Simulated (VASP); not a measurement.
# Li (I4/mmm) in VASP: further runs

The runs below take Li through single point, with PBE+D3(BJ).

Everything below comes from runs of VASP 6.6.1. Logs are shortened: lines on timing, memory, paths and dates and some standing lists are left out, and cuts for length are marked.

## (1) Starting point

It takes space group I4/mmm (No. 139, tetragonal). The conventional cell has a = 2.930 Å, b = 2.930 Å, c = 4.973 Å, α = 90.00°, β = 90.00°, γ = 90.00°. Li (site symmetry 4/mmm) has 12 Li at 2.93 to 3.24 Å as nearest neighbours.

This isn't the form of Li at room conditions, which is bcc.

## (2) Single point, PBE+D3(BJ)

The input, INCAR:

```
SYSTEM = Li
  ALGO = Normal
  EDIFF = 1E-7
  ENCUT = 520
  GGA = PE
  ISIF = 2
  ISMEAR = 0
  IVDW = 12
  LASPH = .TRUE.
  LCHARG = .FALSE.
  LREAL = .FALSE.
  LWAVE = .FALSE.
  NBANDS = 8
  NELM = 80
  PREC = Accurate
  SIGMA = 0.15
```

The input, KPOINTS:

```
k-points
0
G
  20 20 20
  0 0 0
```

The input, POSCAR:

```
Li
1.0
    0.0000000000      2.0721613356      2.4865936027
    2.0721613356      0.0000000000      2.4865936027
    2.0721613356      2.0721613356      0.0000000000
Li
1
Direct
    0.0000000000      0.0000000000      0.0000000000
```

Potentials or basis: VASP PAW PBE potentials, release 64 (Li_sv).

On the command line:

```bash
cat potpaw_PBE.64/Li_sv/POTCAR > POTCAR
mpirun -np 1 vasp_std > vasp.out
```

OUTCAR:

```text
SYSTEM = Li
   EDIFF = 1E-7
   ENCUT = 520
   GGA = PE
   ISIF = 2
   ISMEAR = 0
   IVDW = 12
   LASPH = .TRUE.
   LREAL = .FALSE.
   NELM = 80
   PREC = Accurate
 IVDW          = 12

 ion  position               nearest neighbor table
   1  0.000  0.000  0.000-

  LATTYP: Found a body centered tetragonal cell.
 ALAT       =     2.9304786642
 C/A-ratio  =     1.6970562748

  Lattice vectors:

 A1 = (  -2.0721613356,   0.0000000000,   2.4865936027)
 A2 = (   2.0721613356,   0.0000000000,   2.4865936027)
 A3 = (   0.0000000000,   2.0721613356,  -2.4865936027)

Analysis of symmetry for initial positions (statically):
=====================================================================
 Subroutine PRICEL returns:
 Original cell was already a primitive cell.

 Routine SETGRP: Setting up the symmetry group for a
 body centered tetragonal supercell.

 Subroutine GETGRP returns: Found 16 space group operations
 (whereof 16 operations were pure point group operations)
 out of a pool of 16 trial point group operations.

The static configuration has the point symmetry D_4h.

Analysis of symmetry for dynamics (positions and initial velocities):
=====================================================================
 Subroutine PRICEL returns:
 Original cell was already a primitive cell.

 Routine SETGRP: Setting up the symmetry group for a
 body centered tetragonal supercell.

 Subroutine GETGRP returns: Found 16 space group operations
 (whereof 16 operations were pure point group operations)
 out of a pool of 16 trial point group operations.

The dynamic configuration has the point symmetry D_4h.

 Subroutine INISYM returns: Found 16 space group operations
 (whereof 16 operations are pure point group operations),
 and found     1 'primitive' translations

----------------------------------------------------------------------------------------

                                     Primitive cell

  volume of cell :      21.3541

  direct lattice vectors                    reciprocal lattice vectors
     0.000000000  2.072161336  2.486593603    -0.241293953  0.241293953  0.201078294
     2.072161336  0.000000000  2.486593603     0.241293953 -0.241293953  0.201078294
     2.072161336  2.072161336  0.000000000     0.241293953  0.241293953 -0.201078294

  length of vectors
     3.236819480  3.236819480  2.930478664     0.396078305  0.396078305  0.396078305

  position of ions in fractional coordinates (direct lattice)
     0.000000000  0.000000000  0.000000000

  ion indices of the primitive-cell ions
   primitive index   ion index
                 1           1

----------------------------------------------------------------------------------------

 KPOINTS: k-points

Automatic generation of k-mesh.
 Grid dimensions read from file:
 generate k-points for:   20   20   20

 Generating k-lattice:

  Cartesian coordinates                     Fractional coordinates (reciprocal lattice)
    -0.012064698  0.012064698  0.010053915     0.050000000  0.000000000  0.000000000
     0.012064698 -0.012064698  0.010053915     0.000000000  0.050000000  0.000000000
     0.012064698  0.012064698 -0.010053915     0.000000000  0.000000000  0.050000000

  Length of vectors
     0.019803915  0.019803915  0.019803915

  Shift w.r.t. Gamma in fractional coordinates (k-lattice)
     0.000000000  0.000000000  0.000000000

 Subroutine IBZKPT returns following result:
 ===========================================

 Found    641 irreducible k-points:

 Following reciprocal coordinates:
            Coordinates               Weight
  0.000000  0.000000  0.000000      1.000000
  0.050000  0.000000  0.000000      8.000000
  0.100000  0.000000  0.000000      8.000000
  0.150000  0.000000  0.000000      8.000000
  0.200000  0.000000  0.000000      8.000000
  0.250000  0.000000  0.000000      8.000000
[... 16 lines left out ...]
 -0.400000  0.050000  0.000000      8.000000
 -0.350000  0.050000  0.000000      8.000000
 [... further k-points ...]
   k-points           NKPTS =    641   k-points in BZ     NKDIM =    641   number of bands    NBANDS=      8
   number of dos      NEDOS =    301   number of ions     NIONS =      1
   total plane-waves  NPLWV =  13824
   dimension x,y,z NGX =    24 NGY =   24 NGZ =   24
   dimension x,y,z NGXF=    48 NGYF=   48 NGZF=   48
   ions per type =               1
   NGX,Y,Z   is equivalent  to a cutoff of  12.33, 12.33, 13.62 a.u.
   NGXF,Y,Z  is equivalent  to a cutoff of  24.65, 24.65, 27.23 a.u.
 SYSTEM =  Li
   PREC   = accura    normal or accurate (medium, high low for compatibility)
   ISTART =      0    job   : 0-new  1-cont  2-samecut
   ICHARG =      2    charge: 1-file 2-atom 10-const
   ISPIN  =      1    spin polarized calculation?
   LNONCOLLINEAR =      F non collinear calculations
   LSORBIT =      F    spin-orbit coupling
   LASPH  =      T    aspherical Exc in radial PAW
   ENCUT  =  520.0 eV  38.22 Ry    6.18 a.u.   6.02  6.02  5.45*2*pi/ulx,y,z
   NELM   =     80;   NELMIN=  2; NELMDL= -5     # of ELM steps
   EDIFF  = 0.1E-06   stopping-criterion for ELM
   LREAL  =      F    real-space projection
   EDIFFG = 0.1E-05   stopping-criterion for IOM
   NSW    =      0    number of steps for IOM
   IBRION =     -1    ionic relax: 0-MD 1-quasi-New 2-CG
   NFREE  =      0    steps in history (QN), initial steepest desc. (CG)
   ISIF   =      2    stress and relaxation
   ISYM   =      2    0-nonsym 1-usesym 2-fastsym
   POTIM  = 0.5000    time-step for ionic-motion
   TEBEG  =    0.0;   TEEND  =   0.0 temperature during run
   PSTRESS=    0.0 pullay stress
   NELECT =       3.0000    total number of electrons
   NUPDOWN=      -1.0000    fix difference up-down
   EMIN   =  10.00;   EMAX   =-10.00  energy-range for DOS
   EFERMI =   0.00;   METHOD = LEGACY
   ISMEAR =     0;   SIGMA  =   0.15  broadening in eV -4-tet -1-fermi 0-gaus
   EFERMI_NEDOS =   21; number of points for ismear=-14 and -15
   IALGO  =     38    algorithm
   IMIX   =      4    mixing-type and parameters
     AMIX     =   0.40;   BMIX     =  1.00
     AMIX_MAG =   1.60;   BMIX_MAG =  1.00
  volume/ion in A,a.u.               =      21.35       144.10
  Fermi-wavevector in a.u.,A,eV,Ry     =   0.851049  1.608250  9.854489  0.724285
  Thomas-Fermi vector in A             =   1.967122
   LORBIT       =      0    0 simple, 1 ext, 2 COOP (PROOUT), +10 PAW based schemes
   GGA     = PE    functional components
   LHFCALC =     F    Hartree Fock is set to
   AEXX    =    0.0000 exact exchange contribution
   IVDW    =    12    specifies the selected vdW correction
   LEPSILON=     F    determine dielectric tensor
   LRPA    =     F    only Hartree local field effects (RPA)
 non-spin polarized calculation
 Gauss-broadening in eV      SIGMA  =   0.15
  energy-cutoff  :      520.00
  volume of cell :       21.35
 maximum number of plane-waves:       591
   NGX = 11   NGY = 11   NGZ = 11

 number of electron       3.0000001 magnetization

 Free energy of the ion-electron system (eV)
  ---------------------------------------------------
  ext. energy  EPLUGINS =         0.00000000
  ---------------------------------------------------
  free energy    TOTEN  =        -1.89642584 eV

  energy without entropy =       -1.89011250  energy(sigma->0) =       -1.89326917

 E-fermi :   0.4751     XC(G=0):  -6.9185

 val. band max:        0.4677304880   @ k =   0.4500   0.1000   0.3500
 cond. band min:       0.4846876667   @ k =   0.5000   0.3500   0.0000
 fundamental gap:      0.0169571786
 Fermi energy:         0.4751256297

 k-point     1 :       0.0000    0.0000    0.0000
  band No.  band energies     occupation
      1     -46.1559      2.00000
      2      -3.0068      2.00000
      3      13.9555      0.00000
      4      14.4300      0.00000
      5      14.4300      0.00000
      6      18.0015      0.00000
      7      18.6979      0.00000
      8      18.6980      0.00000

 k-point     2 :       0.0500    0.0000    0.0000
  band No.  band energies     occupation
      1     -46.1555      2.00000
      2      -2.9623      2.00000
      3      13.7506      0.00000
      4      14.0121      0.00000
      5      14.3939      0.00000
      6      17.7215      0.00000
      7      18.2116      0.00000
      8      18.8329      0.00000

 k-point     3 :       0.1000    0.0000    0.0000
  band No.  band energies     occupation
      1     -46.1543      2.00000
      2      -2.8288      2.00000
      3      12.7508      0.00000
      4      13.4520      0.00000
      5      14.3038      0.00000
      6      16.9217      0.00000
      7      18.0354      0.00000
      8      19.2127      0.00000

 k-point     4 :       0.1500    0.0000    0.0000
  band No.  band energies     occupation
      1     -46.1526      2.00000
      2      -2.6065      2.00000
      3      11.3126      0.00000
      4      12.9121      0.00000
      5      14.1985      0.00000
      6      16.3042      0.00000
      7      17.9287      0.00000
      8      19.7699      0.00000

 k-point     5 :       0.2000    0.0000    0.0000
  band No.  band energies     occupation
      1     -46.1503      2.00000
      2      -2.2955      2.00000
      3       9.8027      0.00000
      4      12.3645      0.00000
      5      14.1129      0.00000
      6      15.7811      0.00000
      7      18.0382      0.00000
      8      20.3650      0.00000

 k-point     6 :       0.2500    0.0000    0.0000
  band No.  band energies     occupation
      1     -46.1479      2.00000
      2      -1.8978      2.00000
      3       8.3299      0.00000
      4      11.8610      0.00000
      5      14.0680      0.00000
      6      15.3422      0.00000
      7      18.2580      0.00000
      8      20.6116      0.00000

 k-point     7 :       0.3000    0.0000    0.0000
  band No.  band energies     occupation
      1     -46.1454      2.00000
      2      -1.4172      2.00000
      3       6.9429      0.00000
      4      11.4294      0.00000
      5      14.0710      0.00000
      6      14.9916      0.00000
      7      18.4548      0.00000
      8      20.2030      0.00000
[... 133 lines left out ...]
 k-point    20 :       0.4500    0.0500    0.0000
  band No.  band energies     occupation
      1     -46.1409      2.00000
      2       0.0732      1.99985
      3       4.0771      0.00000
      4      10.3838      0.00000
      5      13.8394      0.00000
      6      14.6642      0.00000
      7      18.4669      0.00000
      8      19.2998      0.00000

 k-point    21 :       0.5000    0.0500    0.0000
  band No.  band energies     occupation
      1     -46.1401      2.00000
      2       0.5204      0.66982
      3       3.4272      0.00000
      4      10.2478      0.00000
      5      14.0433      0.00000
      6      14.7143      0.00000
      7      18.3979      0.00000
      8      18.8932      0.00000

 k-point    22 :      -0.4500    0.0500    0.0000
  band No.  band energies     occupation
      1     -46.1400      2.00000
      2       0.5085      0.75333
      3       3.4457      0.00000
      4      10.2118      0.00000
      5      14.2401      0.00000
      6      14.8408      0.00000
      7      18.3972      0.00000
      8      18.6934      0.00000

 k-point    23 :      -0.4000    0.0500    0.0000
  band No.  band energies     occupation
      1     -46.1406      2.00000
      2       0.0499      1.99994
      3       4.1195      0.00000
      4      10.2769      0.00000
      5      14.3953      0.00000
      6      15.0319      0.00000
      7      18.4959      0.00000
      8      18.7356      0.00000

 k-point    24 :      -0.3500    0.0500    0.0000
  band No.  band energies     occupation
      1     -46.1420      2.00000
      2      -0.5440      2.00000
      3       5.1354      0.00000
      4      10.4430      0.00000
      5      14.4930      0.00000
      6      15.2764      0.00000
      7      18.6774      0.00000
      8      19.0256      0.00000

 [... further k-points ...]

------------------------ aborting loop because EDIFF is reached ----------------------------------------

 Edisp (eV)   -0.16078

 E8    (eV) :    -0.0671

  FORCE on cell =-STRESS in cart. coord.  units (eV):
  Direction    XX          YY          ZZ          XY          YZ          ZX
  --------------------------------------------------------------------------------------
  -------------------------------------------------------------------------------------
  Total      -0.18777    -0.18777    -0.39369     0.00000     0.00000    -0.00000
  in kB     -14.08839   -14.08839   -29.53811     0.00000     0.00000    -0.00000
  external pressure =      -19.24 kB  Pullay stress =        0.00 kB

 VOLUME and BASIS-vectors are now :
 -----------------------------------------------------------------------------
  energy-cutoff  :      520.00
  volume of cell :       21.35
      direct lattice vectors                 reciprocal lattice vectors
     0.000000000  2.072161336  2.486593603    -0.241293953  0.241293953  0.201078294
     2.072161336  0.000000000  2.486593603     0.241293953 -0.241293953  0.201078294
     2.072161336  2.072161336  0.000000000     0.241293953  0.241293953 -0.201078294

 POSITION                                       TOTAL-FORCE (eV/Angst)
 -----------------------------------------------------------------------------------
      0.00000      0.00000      0.00000         0.000000      0.000000      0.000000
 -----------------------------------------------------------------------------------
    total drift:                                0.000000      0.000000     -0.000000

  FREE ENERGIE OF THE ION-ELECTRON SYSTEM (eV)
  ---------------------------------------------------
  free  energy   TOTEN  =        -2.0572012185 eV

  energy  without entropy=       -2.0508878761  energy(sigma->0) =       -2.05404455
```

It took 27 s on 1 thread of Intel Xeon 6975P-C (Granite Rapids), shared host; peak memory 0.2 GiB.

What came out:

```yaml
Free_energy: -2.0572 eV
Band_gap_on_the_k_mesh: none (metal or under the smearing width)
Dispersion_energy_per_atom: -0.161 eV
```

Caveat: the cutoff is under 1.25 times the usual one of these potentials, so pressure, stress and relaxed cells hold a basis-set (Pulay) error; pairwise dispersion overbinds metals, which lowers pressure and volume.

## (3) Single point, PBE+D3(BJ)

The input, INCAR:

```
SYSTEM = Li
ALGO = Normal
EDIFF = 1E-7
ENCUT = 520
GGA = PE
ISIF = 2
ISMEAR = 0
IVDW = 12
LASPH = .TRUE.
LCHARG = .TRUE.
LELF = .TRUE.
LREAL = .FALSE.
LVHAR = .TRUE.
LWAVE = .FALSE.
NBANDS = 8
NELM = 80
PREC = Accurate
SIGMA = 0.15
```

KPOINTS is that of step 2.

The input, POSCAR:

```
Li
1.0
    0.0000000000      2.3921355233      1.8658657082
    2.3921355233      0.0000000000      1.8658657082
    2.3921355233      2.3921355233      0.0000000000
Li
1
Direct
    0.0000000000      0.0000000000      0.0000000000
```

Potentials or basis: VASP PAW PBE potentials, release 64 (Li_sv).

On the command line:

```bash
cat potpaw_PBE.64/Li_sv/POTCAR > POTCAR
mpirun -np 1 vasp_std > vasp.out
```

It took 41 s on 1 thread of Intel Xeon 6975P-C (Granite Rapids), shared host; peak memory 0.2 GiB.

It converged, with:

- Free energy: -2.0661 eV
- Band gap on the k mesh: none (metal or under the smearing width)
- Dispersion energy per atom: -0.161 eV

Levels at points of the mesh, in eV from the Fermi level:
```
           k point  band 1  band 2  band 3  band 4  band 5
(0.00, 0.00, 0.00)  -46.63   -3.50   13.81   14.09   14.09
(0.50, 0.00, 0.00)  -46.61    0.13    2.92   10.47   12.00
(0.50, 0.50, 0.00)  -46.60    4.03    6.05    6.05    6.76
(0.50, 0.00, 0.50)  -46.61    0.56    3.48    9.23   10.31
```

Caveat: the cutoff is under 1.25 times the usual one of these potentials, so pressure, stress and relaxed cells hold a basis-set (Pulay) error; pairwise dispersion overbinds metals, which lowers pressure and volume.

(Continued in part 2 of 2.)
